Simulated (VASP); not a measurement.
# RbSrCO3F: molecular dynamics, part 3 of 4

What do the atoms of RbSrCO3F do when heated? The start is a cell from a database of measured crystal structures.

VASP 6.6.1; LDA; plane waves and PAW (Sr_sv, Rb_pv, F, O, C).

So far. Step 2 (Relax the host): The run ended after 9 ionic steps, 0.069 eV below its first step, once forces and stress met EDIFFG = -0.02. Step 3 (Relax the host again, on a new basis): The start already met the threshold, so nothing moved.

### 4. Molecular dynamics

System of this step: RbSrCO3F. It takes space group P-6m2 (No. 187, hexagonal). Conventional cell: a = 5.198 Å, b = 5.198 Å, c = 4.700 Å, α = 90.00°, β = 90.00°, γ = 120.00°. Nearest to Sr lie 2 F at 2.35 Å and 6 O at 2.61 Å. Nearest to Rb lie 6 O at 2.91 Å and 3 F at 3.00 Å. F has 2 Sr at 2.35 Å and 3 Rb at 3.00 Å nearest. O has 1 C at 1.29 Å and 2 Sr at 2.61 Å and 2 Rb at 2.91 Å nearest. Nearest to C lie 3 O at 1.29 Å. Farther neighbours and most contacts between anions are not listed.

Few k-points, a looser threshold and, at fixed cell, a modest cutoff make many steps affordable, at some cost in the accuracy of forces and more in that of pressure. The electronic smearing is set to the highest ionic temperature of the stage, and to no less than 300 K.

The input, INCAR:

```
SYSTEM = RbSrCO3F
PREC = Normal
ENCUT = 340
EDIFF = 1E-04
NELM = 120
ISMEAR = -1
SIGMA = 0.0603
LREAL = Auto
ALGO = VeryFast
GGA = CA
LWAVE = .FALSE.
LCHARG = .FALSE.
NCORE = 4
IBRION = 0
NSW = 350
POTIM = 1
TEBEG = 700
TEEND = 700
ISYM = 0
ISIF = 2
NELMIN = 4
MAXMIX = 40
NBLOCK = 1
RANDOM_SEED = 407437 0 0
NWRITE = 1
MDALGO = 2
SMASS = 1
```

The input, POSCAR:

```
RbSrCO3F
1.0
   -7.7968845256      4.5015333797      4.6995014286
    7.7968845256     -4.5015333797      4.6995014286
    2.5989615086      4.5015333797     -4.6995014286
Sr Rb F O C
4 4 4 12 4
Direct
    0.5833333334      0.4166666667      0.5000000000
    0.0833333334      0.9166666667      0.5000000000
    0.0833333334      0.4166666667      0.0000000000
    0.5833333334      0.9166666666      0.0000000000
    0.0000000000      0.0000000000      0.0000000000
    0.5000000000      0.5000000000      0.0000000000
    0.5000000000      0.0000000000      0.5000000000
    0.0000000000      0.5000000000      0.5000000000
    0.3333333334      0.1666666667      0.5000000000
    0.8333333334      0.6666666667      0.5000000000
    0.8333333334      0.1666666667      0.0000000000
    0.3333333334      0.6666666667      0.0000000000
    0.3450667302      0.4401334604      0.2852001906
    0.8450667302      0.9401334604      0.2852001906
    0.8450667302      0.4401334604      0.7852001906
    0.3450667302      0.9401334604      0.7852001906
    0.3450667302      0.6549332698      0.5000000000
    0.8450667302      0.1549332698      0.5000000000
    0.8450667302      0.6549332698      0.0000000000
    0.3450667302      0.1549332698      0.0000000000
    0.5598665396      0.6549332698      0.7147998094
    0.0598665396      0.1549332698      0.7147998094
    0.0598665396      0.6549332698      0.2147998094
    0.5598665396      0.1549332698      0.2147998094
    0.4166666667      0.5833333334      0.5000000000
    0.9166666667      0.0833333334      0.5000000000
    0.9166666667      0.5833333334      0.0000000000
    0.4166666667      0.0833333334      0.0000000000
```

The input, KPOINTS:

```
Automatic mesh
0
Gamma
1 1 1
0 0 0
```

The projector-augmented-wave data sets are Sr_sv, Rb_pv, F, O and C (LDA family, release 64).

Command:

```
mpirun -np 4 vasp_gam
```

The log of the run:

```text
[banner, memory and clock lines left out]
running    4 mpi-ranks, on    1 nodes
 distrk:  each k-point on    4 cores,    1 groups
 distr:  one band on    4 cores,    1 groups

 POSCAR found type information on POSCAR SrRbF O C
 POSCAR found :  5 types and      28 ions
 LDA part: xc-table for (Slater(with rela. corr.)+CA(PZ))
 , standard interpolation
 POSCAR, INCAR and KPOINTS ok, starting setup
 FFT: planning ... GRIDC
 FFT: planning ... GRID_SOFT
 FFT: planning ... GRID
 WAVECAR not read
 prediction of wavefunctions initialized - no I/O
 entering main loop
       N       E                     dE             d eps       ncg     rms          rms(c)
RMM:   1     0.299319496859E+04    0.29932E+04   -0.67864E+04   110   0.104E+03
RMM:   2     0.789919494811E+03   -0.22033E+04   -0.24905E+04   110   0.337E+02
RMM:   3     0.213998566642E+03   -0.57592E+03   -0.89843E+03   110   0.203E+02
RMM:   4    -0.450206031339E+02   -0.25902E+03   -0.29101E+03   110   0.140E+02
RMM:   5    -0.154710077919E+03   -0.10969E+03   -0.10558E+03   110   0.771E+01
RMM:   6    -0.197711577245E+03   -0.43001E+02   -0.37165E+02   110   0.478E+01
RMM:   7    -0.209201164747E+03   -0.11490E+02   -0.11371E+02   110   0.250E+01
RMM:   8    -0.213416600764E+03   -0.42154E+01   -0.39735E+01   110   0.152E+01
RMM:   9    -0.217192384577E+03   -0.37758E+01   -0.37189E+01   284   0.919E+00
RMM:  10    -0.217675349670E+03   -0.48297E+00   -0.47143E+00   388   0.358E+00
RMM:  11    -0.217775676620E+03   -0.10033E+00   -0.92571E-01   397   0.159E+00
RMM:  12    -0.217803134872E+03   -0.27458E-01   -0.25373E-01   397   0.886E-01    0.440E+01
RMM:  13    -0.201584539098E+03    0.16219E+02   -0.69145E+01   398   0.190E+01    0.344E+01
RMM:  14    -0.200303550629E+03    0.12810E+01   -0.24142E+00   335   0.367E+00    0.181E+01
RMM:  15    -0.199835035374E+03    0.46852E+00   -0.14072E+00   308   0.304E+00    0.160E+00
RMM:  16    -0.199834144952E+03    0.89042E-03   -0.20334E-01   308   0.825E-01    0.808E-01
RMM:  17    -0.199839594865E+03   -0.54499E-02   -0.11036E-01   288   0.657E-01    0.318E-01
RMM:  18    -0.199842478020E+03   -0.28832E-02   -0.38228E-02   345   0.312E-01    0.222E-01
RMM:  19    -0.199844466043E+03   -0.19880E-02   -0.19321E-02   314   0.268E-01    0.185E-01
RMM:  20    -0.199844827866E+03   -0.36182E-03   -0.96650E-03   312   0.158E-01    0.734E-02
RMM:  21    -0.199845198280E+03   -0.37041E-03   -0.38573E-03   301   0.102E-01    0.381E-02
RMM:  22    -0.199845359008E+03   -0.16073E-03   -0.17174E-03   216   0.641E-02    0.279E-02
RMM:  23    -0.199845425002E+03   -0.65994E-04   -0.79430E-04   188   0.496E-02
      1 T=   700. E= -.19740276E+03 F= -.19984543E+03 E0= -.19984543E+03  EK= 0.24427E+01 SP= 0.00E+00 SK= 0.00E+00
 bond charge predicted
       N       E                     dE             d eps       ncg     rms          rms(c)
RMM:   1    -0.199777847871E+03    0.67511E-01   -0.11000E+01   220   0.104E+01    0.576E-01
RMM:   2    -0.199810517839E+03   -0.32670E-01   -0.42761E-01   220   0.241E+00    0.610E-01
RMM:   3    -0.199816558309E+03   -0.60405E-02   -0.68290E-02   253   0.693E-01    0.581E-01
RMM:   4    -0.199816855897E+03   -0.29759E-03   -0.15427E-02   297   0.290E-01    0.498E-01
RMM:   5    -0.199816040668E+03    0.81523E-03   -0.79488E-03   256   0.226E-01    0.166E-01
RMM:   6    -0.199816224425E+03   -0.18376E-03   -0.20239E-03   296   0.108E-01    0.185E-01
RMM:   7    -0.199815887153E+03    0.33727E-03   -0.11224E-03   257   0.799E-02    0.707E-02
RMM:   8    -0.199815889001E+03   -0.18479E-05   -0.53228E-04   194   0.466E-02
      2 T=   691. E= -.19740254E+03 F= -.19981589E+03 E0= -.19981589E+03  EK= 0.24134E+01 SP= -.33E-06 SK= 0.96E-10
[...]
WARNING in EDDRMM: call to ZHEGV failed, returncode =   6  3     73
[... from here on, the cycles between the ionic steps are left out ...]
      6 T=   572. E= -.19739789E+03 F= -.19939297E+03 E0= -.19939297E+03  EK= 0.19960E+01 SP= -.11E-02 SK= 0.15E-03
     11 T=   521. E= -.19740016E+03 F= -.19921008E+03 E0= -.19921008E+03  EK= 0.18187E+01 SP= -.11E-01 SK= 0.26E-02
     16 T=   455. E= -.19739871E+03 F= -.19896126E+03 E0= -.19896126E+03  EK= 0.15887E+01 SP= -.36E-01 SK= 0.10E-01
     21 T=   451. E= -.19739987E+03 F= -.19891911E+03 E0= -.19891911E+03  EK= 0.15730E+01 SP= -.80E-01 SK= 0.26E-01
     26 T=   416. E= -.19740133E+03 F= -.19875924E+03 E0= -.19875924E+03  EK= 0.14527E+01 SP= -.14E+00 SK= 0.49E-01
     31 T=   326. E= -.19739860E+03 F= -.19839762E+03 E0= -.19839762E+03  EK= 0.11377E+01 SP= -.23E+00 SK= 0.92E-01
     36 T=   360. E= -.19740216E+03 F= -.19846149E+03 E0= -.19846149E+03  EK= 0.12560E+01 SP= -.35E+00 SK= 0.15E+00
     41 T=   357. E= -.19740005E+03 F= -.19837760E+03 E0= -.19837760E+03  EK= 0.12456E+01 SP= -.49E+00 SK= 0.22E+00
     46 T=   433. E= -.19740431E+03 F= -.19854829E+03 E0= -.19854829E+03  EK= 0.15100E+01 SP= -.66E+00 SK= 0.29E+00
     51 T=   344. E= -.19740076E+03 F= -.19812494E+03 E0= -.19812494E+03  EK= 0.11989E+01 SP= -.85E+00 SK= 0.38E+00
     56 T=   383. E= -.19740393E+03 F= -.19815561E+03 E0= -.19815561E+03  EK= 0.13352E+01 SP= -.11E+01 SK= 0.49E+00
[...]
WARNING in EDDRMM: call to ZHEGV failed, returncode =   6  3     71
     61 T=   390. E= -.19740269E+03 F= -.19803943E+03 E0= -.19803943E+03  EK= 0.13606E+01 SP= -.13E+01 SK= 0.59E+00
     66 T=   441. E= -.19740417E+03 F= -.19806346E+03 E0= -.19806346E+03  EK= 0.15377E+01 SP= -.16E+01 SK= 0.71E+00
     71 T=   508. E= -.19740503E+03 F= -.19809812E+03 E0= -.19809812E+03  EK= 0.17723E+01 SP= -.19E+01 SK= 0.79E+00
     76 T=   569. E= -.19740431E+03 F= -.19807825E+03 E0= -.19807825E+03  EK= 0.19842E+01 SP= -.22E+01 SK= 0.87E+00
     81 T=   612. E= -.19740785E+03 F= -.19796014E+03 E0= -.19796014E+03  EK= 0.21376E+01 SP= -.25E+01 SK= 0.91E+00
     86 T=   547. E= -.19740392E+03 F= -.19746337E+03 E0= -.19746337E+03  EK= 0.19080E+01 SP= -.28E+01 SK= 0.97E+00
     91 T=   688. E= -.19740855E+03 F= -.19767011E+03 E0= -.19767011E+03  EK= 0.24004E+01 SP= -.32E+01 SK= 0.10E+01
     96 T=   790. E= -.19740968E+03 F= -.19767085E+03 E0= -.19767085E+03  EK= 0.27583E+01 SP= -.35E+01 SK= 0.99E+00
    101 T=   868. E= -.19741335E+03 F= -.19755467E+03 E0= -.19755467E+03  EK= 0.30289E+01 SP= -.38E+01 SK= 0.93E+00
    106 T=   809. E= -.19741210E+03 F= -.19696662E+03 E0= -.19696662E+03  EK= 0.28250E+01 SP= -.41E+01 SK= 0.86E+00
    111 T=   779. E= -.19741162E+03 F= -.19651675E+03 E0= -.19651675E+03  EK= 0.27187E+01 SP= -.44E+01 SK= 0.82E+00
    116 T=   933. E= -.19741482E+03 F= -.19669876E+03 E0= -.19669876E+03  EK= 0.32560E+01 SP= -.47E+01 SK= 0.76E+00
    121 T=  1039. E= -.19741813E+03 F= -.19666762E+03 E0= -.19666762E+03  EK= 0.36259E+01 SP= -.50E+01 SK= 0.64E+00
    126 T=   925. E= -.19741826E+03 F= -.19590969E+03 E0= -.19590969E+03  EK= 0.32292E+01 SP= -.53E+01 SK= 0.53E+00
    131 T=   807. E= -.19741689E+03 F= -.19520572E+03 E0= -.19520572E+03  EK= 0.28150E+01 SP= -.55E+01 SK= 0.48E+00
    136 T=   874. E= -.19741683E+03 F= -.19517346E+03 E0= -.19517346E+03  EK= 0.30486E+01 SP= -.57E+01 SK= 0.44E+00
    141 T=  1118. E= -.19742543E+03 F= -.19573365E+03 E0= -.19573365E+03  EK= 0.39006E+01 SP= -.59E+01 SK= 0.35E+00
[...]
WARNING in EDDRMM: call to ZHEGV failed, returncode =   6  3     57
    146 T=  1046. E= -.19742173E+03 F= -.19519315E+03 E0= -.19519315E+03  EK= 0.36495E+01 SP= -.61E+01 SK= 0.24E+00
    151 T=   913. E= -.19742213E+03 F= -.19451961E+03 E0= -.19451961E+03  EK= 0.31859E+01 SP= -.63E+01 SK= 0.18E+00
    156 T=   892. E= -.19742323E+03 F= -.19427628E+03 E0= -.19427628E+03  EK= 0.31134E+01 SP= -.64E+01 SK= 0.14E+00
    161 T=   928. E= -.19742330E+03 F= -.19424932E+03 E0= -.19424932E+03  EK= 0.32386E+01 SP= -.65E+01 SK= 0.11E+00
[...]
WARNING in EDDRMM: call to ZHEGV failed, returncode =   8  4     79
    166 T=  1104. E= -.19743087E+03 F= -.19473146E+03 E0= -.19473146E+03  EK= 0.38546E+01 SP= -.66E+01 SK= 0.63E-01
    171 T=   954. E= -.19742377E+03 F= -.19409413E+03 E0= -.19409413E+03  EK= 0.33288E+01 SP= -.67E+01 SK= 0.27E-01
    176 T=   937. E= -.19742704E+03 F= -.19397998E+03 E0= -.19397998E+03  EK= 0.32715E+01 SP= -.67E+01 SK= 0.13E-01
    181 T=  1036. E= -.19742955E+03 F= -.19429075E+03 E0= -.19429075E+03  EK= 0.36171E+01 SP= -.68E+01 SK= 0.17E-02
[...]
WARNING in EDDRMM: call to ZHEGV failed, returncode =   8  4     39
    186 T=  1107. E= -.19742549E+03 F= -.19453496E+03 E0= -.19453496E+03  EK= 0.38650E+01 SP= -.68E+01 SK= 0.19E-02
    191 T=  1349. E= -.19743774E+03 F= -.19545364E+03 E0= -.19545364E+03  EK= 0.47068E+01 SP= -.67E+01 SK= 0.31E-01
    196 T=  1117. E= -.19742616E+03 F= -.19477912E+03 E0= -.19477912E+03  EK= 0.38975E+01 SP= -.66E+01 SK= 0.95E-01
    201 T=  1092. E= -.19743407E+03 F= -.19488941E+03 E0= -.19488941E+03  EK= 0.38125E+01 SP= -.65E+01 SK= 0.16E+00
[...]
WARNING in EDDRMM: call to ZHEGV failed, returncode =   6  3     42
    206 T=   946. E= -.19742925E+03 F= -.19459142E+03 E0= -.19459142E+03  EK= 0.33007E+01 SP= -.64E+01 SK= 0.23E+00
    211 T=  1006. E= -.19743181E+03 F= -.19503678E+03 E0= -.19503678E+03  EK= 0.35126E+01 SP= -.62E+01 SK= 0.29E+00
    216 T=  1097. E= -.19743456E+03 F= -.19565865E+03 E0= -.19565865E+03  EK= 0.38274E+01 SP= -.60E+01 SK= 0.40E+00
    221 T=   971. E= -.19743044E+03 F= -.19554659E+03 E0= -.19554659E+03  EK= 0.33883E+01 SP= -.58E+01 SK= 0.51E+00
    226 T=   928. E= -.19743251E+03 F= -.19573605E+03 E0= -.19573605E+03  EK= 0.32371E+01 SP= -.55E+01 SK= 0.60E+00
    231 T=   947. E= -.19743225E+03 F= -.19615507E+03 E0= -.19615507E+03  EK= 0.33043E+01 SP= -.53E+01 SK= 0.68E+00
    236 T=  1060. E= -.19743572E+03 F= -.19697101E+03 E0= -.19697101E+03  EK= 0.37002E+01 SP= -.50E+01 SK= 0.81E+00
    241 T=   979. E= -.19743364E+03 F= -.19715183E+03 E0= -.19715183E+03  EK= 0.34151E+01 SP= -.47E+01 SK= 0.96E+00
    246 T=   827. E= -.19743364E+03 F= -.19705599E+03 E0= -.19705599E+03  EK= 0.28857E+01 SP= -.43E+01 SK= 0.11E+01
    251 T=   719. E= -.19743487E+03 F= -.19706581E+03 E0= -.19706581E+03  EK= 0.25096E+01 SP= -.40E+01 SK= 0.11E+01
    256 T=   663. E= -.19743492E+03 F= -.19721080E+03 E0= -.19721080E+03  EK= 0.23151E+01 SP= -.36E+01 SK= 0.11E+01
    261 T=   683. E= -.19743824E+03 F= -.19762349E+03 E0= -.19762349E+03  EK= 0.23851E+01 SP= -.33E+01 SK= 0.11E+01
    266 T=   570. E= -.19743743E+03 F= -.19754214E+03 E0= -.19754214E+03  EK= 0.19891E+01 SP= -.29E+01 SK= 0.10E+01
    271 T=   442. E= -.19743655E+03 F= -.19733321E+03 E0= -.19733321E+03  EK= 0.15428E+01 SP= -.26E+01 SK= 0.95E+00
    276 T=   397. E= -.19743734E+03 F= -.19736597E+03 E0= -.19736597E+03  EK= 0.13854E+01 SP= -.23E+01 SK= 0.83E+00
    281 T=   445. E= -.19743974E+03 F= -.19770513E+03 E0= -.19770513E+03  EK= 0.15519E+01 SP= -.20E+01 SK= 0.70E+00
    286 T=   451. E= -.19743907E+03 F= -.19790441E+03 E0= -.19790441E+03  EK= 0.15723E+01 SP= -.17E+01 SK= 0.61E+00
    291 T=   407. E= -.19743893E+03 F= -.19790728E+03 E0= -.19790728E+03  EK= 0.14219E+01 SP= -.15E+01 SK= 0.52E+00
    296 T=   395. E= -.19743945E+03 F= -.19799538E+03 E0= -.19799538E+03  EK= 0.13787E+01 SP= -.12E+01 SK= 0.42E+00
    301 T=   402. E= -.19743869E+03 F= -.19813516E+03 E0= -.19813516E+03  EK= 0.14047E+01 SP= -.10E+01 SK= 0.33E+00
    306 T=   470. E= -.19744131E+03 F= -.19848892E+03 E0= -.19848892E+03  EK= 0.16421E+01 SP= -.86E+00 SK= 0.26E+00
    311 T=   459. E= -.19744094E+03 F= -.19855695E+03 E0= -.19855695E+03  EK= 0.16016E+01 SP= -.69E+00 SK= 0.21E+00
    316 T=   427. E= -.19744124E+03 F= -.19853480E+03 E0= -.19853480E+03  EK= 0.14886E+01 SP= -.55E+00 SK= 0.16E+00
    321 T=   388. E= -.19744094E+03 F= -.19847016E+03 E0= -.19847016E+03  EK= 0.13535E+01 SP= -.43E+00 SK= 0.11E+00
    326 T=   406. E= -.19744223E+03 F= -.19858805E+03 E0= -.19858805E+03  EK= 0.14163E+01 SP= -.33E+00 SK= 0.64E-01
    331 T=   427. E= -.19744242E+03 F= -.19870730E+03 E0= -.19870730E+03  EK= 0.14913E+01 SP= -.26E+00 SK= 0.35E-01
    336 T=   418. E= -.19744229E+03 F= -.19870497E+03 E0= -.19870497E+03  EK= 0.14581E+01 SP= -.21E+00 SK= 0.14E-01
    341 T=   424. E= -.19744352E+03 F= -.19874549E+03 E0= -.19874549E+03  EK= 0.14800E+01 SP= -.18E+00 SK= 0.29E-02
[...]
WARNING in EDDRMM: call to ZHEGV failed, returncode =   8  4     38
    346 T=   429. E= -.19744281E+03 F= -.19876601E+03 E0= -.19876601E+03  EK= 0.14970E+01 SP= -.17E+00 SK= 0.15E-03
    349 T=   462. E= -.19744367E+03 F= -.19887885E+03 E0= -.19887885E+03  EK= 0.16130E+01 SP= -.18E+00 SK= 0.24E-02
Information: wavefunction orthogonal band   97  0.8980
Information: wavefunction orthogonal band  100  0.8946
Information: wavefunction orthogonal band  103  0.8657
 bond charge predicted
 prediction of wavefunctions
       N       E                     dE             d eps       ncg     rms          rms(c)
RMM:   1    -0.198925667199E+03   -0.46857E-01   -0.56105E-02   233   0.461E-01    0.444E-02
RMM:   2    -0.198926513001E+03   -0.84580E-03   -0.86318E-03   311   0.206E-01    0.331E-02
RMM:   3    -0.198926659204E+03   -0.14620E-03   -0.15888E-03   290   0.810E-02    0.282E-02
RMM:   4    -0.198926685158E+03   -0.25954E-04   -0.35680E-04   170   0.391E-02
    350 T=   477. E= -.19744382E+03 F= -.19892669E+03 E0= -.19892669E+03  EK= 0.16631E+01 SP= -.18E+00 SK= 0.36E-02
Information: wavefunction orthogonal band   94  0.8777
Information: wavefunction orthogonal band  109  0.8639
 bond charge predicted
 prediction of wavefunctions
 wavefunctions rotated
```

The job ended after 14 min (4 MPI ranks of AMD EPYC 7R43, shared host; peak memory 0.57 GiB; 54 min of CPU time).

OUTCAR, selected parts (step 4):

```text
 Found      1 irreducible k-points:

   k-points           NKPTS =      1   k-points in BZ     NKDIM =      1   number of bands    NBANDS=    110

   dimension x,y,z NGX =    48 NGY =   48 NGZ =   32
   dimension x,y,z NGXF=    96 NGYF=   96 NGZF=   64

   ENCUT  =  340.0 eV  24.99 Ry    5.00 a.u.  15.27 15.27 10.54*2*pi/ulx,y,z

   NELECT =     184.0000    total number of electrons

 E-fermi :   0.7745

 k-point     1 :       0.0000    0.0000    0.0000
  band No.  band energies     occupation
    ...
     88      -1.9934      2.00000
     89      -1.4529      2.00000
     90      -1.2702      2.00000
     91      -1.2243      2.00000
     92      -0.7709      2.00000
     93       4.1040      0.00000
     94       5.1691      0.00000
     95       5.2440      0.00000
     96       5.8893      0.00000
     97       5.9522      0.00000
    ...

  Total      -39.0269537    -40.2661991    -45.8595477      4.2966436      0.5210339      0.4677843
  in kB     -142.1586007   -146.6726448   -167.0468361     15.6508461      1.8979049      1.7039394
  external PRESSURE =    -151.9593605 kB  Pullay stress =       0.0000000 kB

  energy-cutoff  :      340.00
  volume of cell :      439.85
      direct lattice vectors                 reciprocal lattice vectors
    -7.796884526  4.501533380  4.699501429     0.000000000  0.111073263  0.106394265
     7.796884526 -4.501533380  4.699501429     0.096192267  0.055536631  0.106394265
     2.598961509  4.501533380 -4.699501429     0.096192267  0.166609894  0.000000000

 POSITION                                       TOTAL-FORCE (eV/Angst)
 -----------------------------------------------------------------------------------
      0.07067      3.05144      2.32753        -0.519732     -0.645006      0.367510
      7.83133     -1.59619      2.32740        -0.039222      0.423583      0.592371
      2.64098     -1.44142      2.35502        -0.481705      0.024785      0.687655
      2.68273     -1.46014      6.95794        -0.433990     -0.373743      0.281468
      2.50898      4.36985      4.75775         0.364061      0.073005     -0.037870
     -0.09325      0.06622      4.77037         0.176107     -0.480664     -0.374718
     -2.59038      4.65250      0.00353        -0.036912     -0.245841     -0.095785
     -2.60383      4.37034      4.67162        -0.009335     -0.146446      0.061494
     -0.02190      3.00570      0.03089        -0.018724      0.068987     -0.383356
     -0.04068      2.62999      4.73985        -0.078713      0.573966     -0.353379
     -2.68170      7.34844      0.10490         0.176526      0.139937     -1.055968
      2.46387     -0.92571      4.69416         0.172153     -0.196039      0.091775
      1.48805      0.86343      2.39783        -0.291539      0.030793     -0.027254
      1.54423      0.80875      7.34856        -1.154383     -0.209582     -0.045921
     -1.17653      5.37564      2.47162        -1.295984     -1.898978     -0.335984
      6.76601      0.91445      1.90389        -0.633131     -0.171562      0.097881
      3.68600      0.89646      2.15878         0.642287      0.802382      0.092089
     -4.04526      5.29854      2.47658         0.732992     -0.690096      0.068806
      1.06409      5.34205      2.44920         0.304397     -0.348543     -0.270274
      1.13421      5.30387     -2.43142         0.301033      1.063750      0.111160
      2.48866      2.85650      2.34928         1.387374     -1.377500      0.000031
      2.69220      2.70972     -2.41763        -0.958764      0.011545      0.156771
      5.10422     -1.74850      2.56699         0.998740      0.103038     -0.451720
     -2.55605      2.80605      2.19980         0.825057      1.199848      0.243430
      2.58131      1.53664      2.31296        -1.006099      0.644212     -0.213996
     -5.15938      5.92837      2.47319         0.994176      1.341901     -0.166962
     -0.06431      5.94992      2.46655         0.696609      2.643482      0.922840
     -2.51510      1.54559      2.11556        -0.807791     -2.374771      0.029812
 -----------------------------------------------------------------------------------
    total drift:                                0.005488     -0.013558     -0.008094

  FREE ENERGIE OF THE ION-ELECTRON SYSTEM (eV)
  ---------------------------------------------------
  free  energy   TOTEN  =      -198.9266851582 eV

  energy  without entropy=     -198.9266851582  energy(sigma->0) =     -198.92668516

[... 3 further parts left out ...]
```

(Continued in part 4 of 4.)

[Lines on the potential files, build, host, timing and source positions are cut from VASP's logs without a mark.]

[Logs are printed without paths, hosts, clocks, repeated set-up lines and the standing remarks that a program may print on its own settings, such as how far it seeks lower states.]

[Hosts, paths, dates, database ids (printed as entryN), source tags and the programs' standing remarks are cut or masked in the printed files.]

[Runs that stopped without an error message from VASP are left out.]
